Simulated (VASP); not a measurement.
# ScAu (P1) in VASP: notebook

ScAu is run at these levels: LDA; tasks: single point.

Program: VASP 6.6.1. These are calculated values, not measurements. Logs are shortened: lines on timing, memory, paths and dates and some standing lists are left out, and cuts for length are marked.

## Step 1: The cell of the first run

The typed cell holds 4 atoms: a = 6.781 Å, b = 3.390 Å, c = 3.390 Å, α = 90.00°, β = 90.00°, γ = 90.00°.

## Step 2: Single point, LDA

Input file INCAR:

```
ALGO = Normal ; EDIFF = 1E-6
ENCUT = 520 ; GGA = CA
ISIF = 2 ; ISMEAR = -1
LASPH = True ; LCHARG = False
LREAL = False ; LWAVE = False
NBANDS = 30 ; NELM = 100
PREC = Accurate ; SIGMA = 0.08
```

Input file KPOINTS:

```
k-points
0
Gamma
  3 6 6
```

Input file POSCAR:

```
ScAu
1.0
    6.7809444800      0.0000000000      0.0000000000
    0.0000000000      3.3904722400      0.0000000000
    0.0000000000      0.0000000000      3.3904722400
Sc Au
2 2
Direct
    0.2086392248      0.4714859426      0.4341280199
    0.7452262756      0.5256704299      0.4818644379
    0.0091100879     -0.0167693454     -0.0131146922
    0.5014196783      0.0174185175      0.0322887174
```

Potentials or basis: VASP PAW LDA potentials, release 64 (Sc_sv, Au).

Started as:

```bash
> cat potpaw_LDA.64/Sc_sv/POTCAR potpaw_LDA.64/Au/POTCAR > POTCAR
> mpirun -np 1 vasp_std > vasp.out
```

OUTCAR:

```text
EDIFF = 1E-6
   ENCUT = 520
   GGA = CA
   ISIF = 2
   ISMEAR = -1
   LASPH = True
   LREAL = False
   NELM = 100
   PREC = Accurate

 ion  position               nearest neighbor table
   1  0.209  0.471  0.434-   3 2.62   3 2.67   3 2.84   4 2.86   3 2.89   4 3.04   2 3.15   4 3.23
                             4 3.39
   2  0.745  0.526  0.482-   4 2.80   4 2.83   3 2.90   3 2.92   4 3.00   4 3.03   3 3.07   3 3.08
                             1 3.15
   3  0.009  0.983  0.987-   1 2.62   1 2.67   1 2.84   1 2.89   2 2.90   2 2.92   2 3.07   2 3.08
                             4 3.34   4 3.45
   4  0.501  0.017  0.032-   2 2.80   2 2.83   1 2.86   2 3.00   2 3.03   1 3.04   1 3.23   3 3.34
                             1 3.39   3 3.45

  LATTYP: Found a simple tetragonal cell.
 ALAT       =     3.3904722400
 C/A-ratio  =     2.0000000000

  Lattice vectors:

 A1 = (   0.0000000000,   3.3904722400,   0.0000000000)
 A2 = (   0.0000000000,   0.0000000000,   3.3904722400)
 A3 = (   6.7809444800,   0.0000000000,   0.0000000000)

Analysis of symmetry for initial positions (statically):
=====================================================================
 Subroutine PRICEL returns:
 Original cell was already a primitive cell.

 Routine SETGRP: Setting up the symmetry group for a
 simple tetragonal supercell.

 Subroutine GETGRP returns: Found  1 space group operations
 (whereof  1 operations were pure point group operations)
 out of a pool of 16 trial point group operations.

The static configuration has the point symmetry C_1 .

Analysis of symmetry for dynamics (positions and initial velocities):
=====================================================================
 Subroutine PRICEL returns:
 Original cell was already a primitive cell.

 Routine SETGRP: Setting up the symmetry group for a
 simple tetragonal supercell.

 Subroutine GETGRP returns: Found  1 space group operations
 (whereof  1 operations were pure point group operations)
 out of a pool of 16 trial point group operations.

The dynamic configuration has the point symmetry C_1 .

 Subroutine INISYM returns: Found  1 space group operations
 (whereof  1 operations are pure point group operations),
 and found     1 'primitive' translations

----------------------------------------------------------------------------------------

                                     Primitive cell

  volume of cell :      77.9490

  direct lattice vectors                    reciprocal lattice vectors
     6.780944480  0.000000000  0.000000000     0.147472082  0.000000000  0.000000000
     0.000000000  3.390472240  0.000000000     0.000000000  0.294944164  0.000000000
     0.000000000  0.000000000  3.390472240     0.000000000  0.000000000  0.294944164

  length of vectors
     6.780944480  3.390472240  3.390472240     0.147472082  0.294944164  0.294944164

  position of ions in fractional coordinates (direct lattice)
     0.208639225  0.471485943  0.434128020
     0.745226276  0.525670430  0.481864438
     0.009110088  0.983230655  0.986885308
     0.501419678  0.017418517  0.032288717

  ion indices of the primitive-cell ions
   primitive index   ion index
                 1           1
                 2           2
                 3           3
                 4           4

----------------------------------------------------------------------------------------

 KPOINTS: k-points

Automatic generation of k-mesh.
 Grid dimensions read from file:
 generate k-points for:    3    6    6

 Generating k-lattice:

  Cartesian coordinates                     Fractional coordinates (reciprocal lattice)
     0.049157361  0.000000000  0.000000000     0.333333333  0.000000000  0.000000000
     0.000000000  0.049157361  0.000000000     0.000000000  0.166666667  0.000000000
     0.000000000  0.000000000  0.049157361     0.000000000  0.000000000  0.166666667

  Length of vectors
     0.049157361  0.049157361  0.049157361

  Shift w.r.t. Gamma in fractional coordinates (k-lattice)
     0.000000000  0.000000000  0.000000000

 Subroutine IBZKPT returns following result:
 ===========================================

 Found     56 irreducible k-points:

 Following reciprocal coordinates:
            Coordinates               Weight
  0.000000  0.000000  0.000000      1.000000
  0.333333  0.000000  0.000000      2.000000
  0.000000  0.166667  0.000000      2.000000
  0.000000  0.000000  0.166667      2.000000
  0.333333  0.166667  0.000000      2.000000
  0.333333  0.000000  0.166667      2.000000
[... 16 lines left out ...]
  0.333333 -0.166667 -0.166667      2.000000
  0.333333  0.166667 -0.166667      2.000000
 [... further k-points ...]
   k-points           NKPTS =     56   k-points in BZ     NKDIM =     56   number of bands    NBANDS=     30
   number of dos      NEDOS =    301   number of ions     NIONS =      4
   total plane-waves  NPLWV =  39200
   dimension x,y,z NGX =    50 NGY =   28 NGZ =   28
   dimension x,y,z NGXF=   100 NGYF=   56 NGZF=   56
   ions per type =               2   2
   NGX,Y,Z   is equivalent  to a cutoff of  12.26, 13.73, 13.73 a.u.
   NGXF,Y,Z  is equivalent  to a cutoff of  24.52, 27.46, 27.46 a.u.
 SYSTEM =  unknown system
   PREC   = accura    normal or accurate (medium, high low for compatibility)
   ISTART =      0    job   : 0-new  1-cont  2-samecut
   ICHARG =      2    charge: 1-file 2-atom 10-const
   ISPIN  =      1    spin polarized calculation?
   LNONCOLLINEAR =      F non collinear calculations
   LSORBIT =      F    spin-orbit coupling
   LASPH  =      T    aspherical Exc in radial PAW
   ENCUT  =  520.0 eV  38.22 Ry    6.18 a.u.  12.61  6.30  6.30*2*pi/ulx,y,z
   NELM   =    100;   NELMIN=  2; NELMDL= -5     # of ELM steps
   EDIFF  = 0.1E-05   stopping-criterion for ELM
   LREAL  =      F    real-space projection
   EDIFFG = 0.1E-04   stopping-criterion for IOM
   NSW    =      0    number of steps for IOM
   IBRION =     -1    ionic relax: 0-MD 1-quasi-New 2-CG
   NFREE  =      0    steps in history (QN), initial steepest desc. (CG)
   ISIF   =      2    stress and relaxation
   ISYM   =      2    0-nonsym 1-usesym 2-fastsym
   POTIM  = 0.5000    time-step for ionic-motion
   TEBEG  =    0.0;   TEEND  =   0.0 temperature during run
   PSTRESS=    0.0 pullay stress
   NELECT =      44.0000    total number of electrons
   NUPDOWN=      -1.0000    fix difference up-down
   EMIN   =  10.00;   EMAX   =-10.00  energy-range for DOS
   EFERMI =   0.00;   METHOD = LEGACY
   ISMEAR =    -1;   SIGMA  =   0.08  broadening in eV -4-tet -1-fermi 0-gaus
   EFERMI_NEDOS =   21; number of points for ismear=-14 and -15
   IALGO  =     38    algorithm
   IMIX   =      4    mixing-type and parameters
     AMIX     =   0.40;   BMIX     =  1.00
     AMIX_MAG =   1.60;   BMIX_MAG =  1.00
  volume/ion in A,a.u.               =      19.49       131.51
  Fermi-wavevector in a.u.,A,eV,Ry     =   1.352972  2.556747 24.905923  1.830534
  Thomas-Fermi vector in A             =   2.480266
   LORBIT       =      0    0 simple, 1 ext, 2 COOP (PROOUT), +10 PAW based schemes
   GGA     = CA    functional components
   LHFCALC =     F    Hartree Fock is set to
   AEXX    =    0.0000 exact exchange contribution
   IVDW    =     0    specifies the selected vdW correction
   LEPSILON=     F    determine dielectric tensor
   LRPA    =     F    only Hartree local field effects (RPA)
 non-spin polarized calculation
  energy-cutoff  :      520.00
  volume of cell :       77.95
 maximum number of plane-waves:      2126
 NGX is ok and might be reduce to    50
   NGX = 25   NGY = 13   NGZ = 13

 number of electron      43.9999998 magnetization

 Free energy of the ion-electron system (eV)
  ---------------------------------------------------
  ext. energy  EPLUGINS =         0.00000000
  ---------------------------------------------------
  free energy    TOTEN  =       -25.25445609 eV

  energy without entropy =      -25.19072241  energy(sigma->0) =      -25.22258925

 E-fermi :   6.8239     XC(G=0): -11.6618

 val. band max:        6.7893400415   @ k =   0.3333   0.0000   0.3333
 cond. band min:       6.8277613518   @ k =   0.3333   0.3333   0.1667
 fundamental gap:      0.0384213103
 Fermi energy:         6.8238869595

 k-point     1 :       0.0000    0.0000    0.0000
  band No.  band energies     occupation
      1     -42.6612      2.00000
      2     -42.4671      2.00000
      3     -21.6893      2.00000
      4     -21.5539      2.00000
      5     -21.5526      2.00000
      6     -21.4336      2.00000
[... 22 lines left out ...]
     29       9.5766      0.00000
     30       9.7629      0.00000

 k-point     2 :       0.3333    0.0000    0.0000
  band No.  band energies     occupation
      1     -42.6610      2.00000
      2     -42.4673      2.00000
      3     -21.6683      2.00000
      4     -21.5539      2.00000
      5     -21.5526      2.00000
      6     -21.4546      2.00000
[... 22 lines left out ...]
     29       9.3151      0.00000
     30       9.6840      0.00000

 k-point     3 :       0.0000    0.1667    0.0000
  band No.  band energies     occupation
      1     -42.6578      2.00000
      2     -42.4636      2.00000
      3     -21.6823      2.00000
      4     -21.5926      2.00000
      5     -21.5507      2.00000
      6     -21.4336      2.00000
[... 22 lines left out ...]
     29       9.3994      0.00000
     30       9.5435      0.00000

 k-point     4 :       0.0000    0.0000    0.1667
  band No.  band energies     occupation
      1     -42.6578      2.00000
      2     -42.4636      2.00000
      3     -21.6823      2.00000
      4     -21.5939      2.00000
      5     -21.5493      2.00000
      6     -21.4363      2.00000
[... 616 lines left out ...]
     29       8.9951      0.00000
     30       9.3384      0.00000

 k-point    23 :       0.3333   -0.1667   -0.1667
  band No.  band energies     occupation
      1     -42.6543      2.00000
      2     -42.4604      2.00000
      3     -21.6570      2.00000
      4     -21.5912      2.00000
      5     -21.5875      2.00000
      6     -21.4501      2.00000
[... 22 lines left out ...]
     29       8.9873      0.00000
     30       9.2899      0.00000

 k-point    24 :       0.3333    0.1667   -0.1667
  band No.  band energies     occupation
      1     -42.6543      2.00000
      2     -42.4604      2.00000
      3     -21.6573      2.00000
      4     -21.5909      2.00000
      5     -21.5877      2.00000
      6     -21.4495      2.00000
[... 22 lines left out ...]
     29       9.0516      0.00000
     30       9.3090      0.00000

 [... further k-points ...]

------------------------ aborting loop because EDIFF is reached ----------------------------------------

  FORCE on cell =-STRESS in cart. coord.  units (eV):
  Direction    XX          YY          ZZ          XY          YZ          ZX
  --------------------------------------------------------------------------------------
  -------------------------------------------------------------------------------------
  Total       -1.4921515     -1.3190295     -1.5273511      0.0270287      0.1894419      0.7776128
  in kB      -30.6699406    -27.1115598    -31.3934397      0.5555525      3.8938209     15.9831877
  external PRESSURE =     -29.7249801 kB  Pullay stress =       0.0000000 kB

 VOLUME and BASIS-vectors are now :
 -----------------------------------------------------------------------------
  energy-cutoff  :      520.00
  volume of cell :       77.95
      direct lattice vectors                 reciprocal lattice vectors
     6.780944480  0.000000000  0.000000000     0.147472082  0.000000000  0.000000000
     0.000000000  3.390472240  0.000000000     0.000000000  0.294944164  0.000000000
     0.000000000  0.000000000  3.390472240     0.000000000  0.000000000  0.294944164

 POSITION                                       TOTAL-FORCE (eV/Angst)
 -----------------------------------------------------------------------------------
      1.41477      1.59856      1.47190         1.423594      0.294359      0.743871
      5.05334      1.78227      1.63375        -0.526852     -0.201155      0.173718
      0.06178      3.33362      3.34601        -0.750284     -0.070305     -0.587462
      3.40010      0.05906      0.10947        -0.146458     -0.022899     -0.330127
 -----------------------------------------------------------------------------------
    total drift:                                0.000583      0.000279      0.000339

  FREE ENERGIE OF THE ION-ELECTRON SYSTEM (eV)
  ---------------------------------------------------
  free  energy   TOTEN  =       -25.2544560906 eV

  energy  without entropy=      -25.1907224122  energy(sigma->0) =      -25.22258925
```

It took 1.7 min on 1 thread of Intel Xeon Platinum 8488C (Sapphire Rapids), shared host; peak memory 0.25 GiB.

What came out:

| Quantity | Value |
| --- | --- |
| Free energy | -25.2545 eV |
| Pressure | -3.0 GPa |
| Largest force | 1.633 eV/Å |
| Band gap on the k mesh | zero (bands 22 and 23 overlap by 1.49 eV) |

Forces on the atoms (eV/Å):
```
Sc   1.424  0.294  0.744
Sc  -0.527 -0.201  0.174
Au  -0.750 -0.070 -0.587
Au  -0.146 -0.023 -0.330
```

Caveat: spin-orbit coupling is left out, which moves the levels of the heavy elements; forces of over 1 eV/Å act on the atoms, so gaps and moduli don't describe the material at rest.

## Step 3: Single point, LDA

Input file INCAR:

```
  PREC = Accurate
  ENCUT = 520
  EDIFF = 1E-6
  ISMEAR = -1
  SIGMA = 0.08
  LREAL = F
  LASPH = T
  NELM = 100
  ALGO = Normal
  ISIF = 2
  LWAVE = F
  LCHARG = F
  GGA = CA
  NBANDS = 30
```

Input file KPOINTS:

```
regular mesh
0
Gamma
  3 6 6
```

Input file POSCAR:

```
ScAu
1.0
    6.7809444800      0.0000000000      0.0000000000
    0.0000000000      3.3904722400      0.0000000000
    0.0000000000      0.0000000000      3.3904722400
Sc Au
2 2
Direct
    0.2086749131      0.4714915466      0.4341760958
    0.7452368936      0.5256654159      0.4819018958
    0.0091044839     -0.0167669858     -0.0131232456
    0.5014146643      0.0174158630      0.0322775095
```

Potentials or basis: VASP PAW LDA potentials, release 64 (Sc_sv, Au).

Started as:

```bash
> cat potpaw_LDA.64/Sc_sv/POTCAR potpaw_LDA.64/Au/POTCAR > POTCAR
> mpirun -np 1 vasp_std > vasp.out
```

Run time: 2.5 min. Hardware: 1 thread of Intel Xeon Platinum 8488C (Sapphire Rapids), shared host; peak memory 0.24 GiB.

The run converged. Its results:

* Free energy: -25.2550 eV
* Pressure: -3.0 GPa
* Largest force: 1.631 eV/Å
* Band gap on the k mesh: zero (bands 22 and 23 overlap by 1.49 eV)

Forces in eV/Å, atoms in the order of the input:
```
Sc   1.422  0.294  0.743
Sc  -0.527 -0.201  0.173
Au  -0.749 -0.070 -0.586
Au  -0.146 -0.023 -0.330
```

Stress tensor (GPa, compression positive):
```
-3.07  0.06  1.59
 0.06 -2.72  0.39
 1.59  0.39 -3.14
```

Levels at points of the mesh, in eV from the Fermi level:
```tsv
k point	band 18	band 19	band 20	band 21	band 22	band 23	band 24	band 25	band 26	band 27
(0.00, 0.00, 0.00)	-4.34	-4.07	-3.43	-2.79	0.04	0.60	0.81	1.05	1.07	2.44
(0.00, 0.50, 0.00)	-3.69	-3.41	-2.83	-2.27	-0.33	-0.20	0.14	1.10	1.24	1.42
(0.00, 0.00, 0.50)	-3.72	-3.38	-2.83	-2.17	-0.36	-0.17	0.08	1.04	1.20	1.54
(0.00, 0.50, 0.50)	-3.43	-2.40	-1.55	-1.53	-1.44	-0.18	-0.16	1.19	1.23	2.50
```

Caveat: spin-orbit coupling is left out, which moves the levels of the heavy elements; forces of over 1 eV/Å act on the atoms, so gaps and moduli don't describe the material at rest.
